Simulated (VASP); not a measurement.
**CuTe: equation of state with PBE**

Crystal: CuTe.

```xyz
4
Lattice="3.1550 0.0000 0.0000 0.0000 4.0920 0.0000 0.0000 0.0000 6.9560" Properties=species:S:1:pos:R:3 pbc="T T T"
Te    1.5775    2.0460    5.4166
Te    0.0000    0.0000    1.5394
Cu    1.5775    0.0000    3.8070
Cu    0.0000    2.0460    3.1490
```

| Quantity | Value |
| --- | --- |
| Program | VASP 6.6.1 |
| Task | equation of state |
| Functional | PBE |
| Potentials or basis | VASP PAW PBE potentials, release 64 (Te, Cu) |
| Cutoff | 520 eV |
| k mesh | 8 × 7 × 4 |
| Occupations | fermi-dirac, width 0.05 eV |
| Spin | no spin polarisation |

| Quantity | Value |
| --- | --- |
| Equilibrium volume | 22.88 Å³/atom |
| Bulk modulus at fixed shape and positions | 67 GPa |
| Pressure derivative of the bulk modulus | 4.9 |

Energy against volume, from the lowest point:
| volume (Å³/atom) | energy (meV/atom) |
| --- | --- |
| 21.104 | 33.49 |
| 21.553 | 17.91 |
| 22.002 | 7.51 |
| 22.451 | 1.71 |
| 22.900 | 0.00 |
| 23.349 | 1.94 |
| 23.798 | 7.13 |

All runs of the series together: 19 min on 1 thread of Intel(R) Xeon(R) Platinum 8259CL CPU @ 2.50GHz (Skylake/Cascade Lake), on a shared host.

Caveat: the cell was scaled at fixed shape and fractional positions, which overstates the stiffness of a crystal with free parameters, most of all of layers and chains; this functional lacks dispersion, which binds the layers, so the pressure and a relaxed spacing across them are unreliable. Spin-orbit coupling is left out, which matters for the levels of Te.
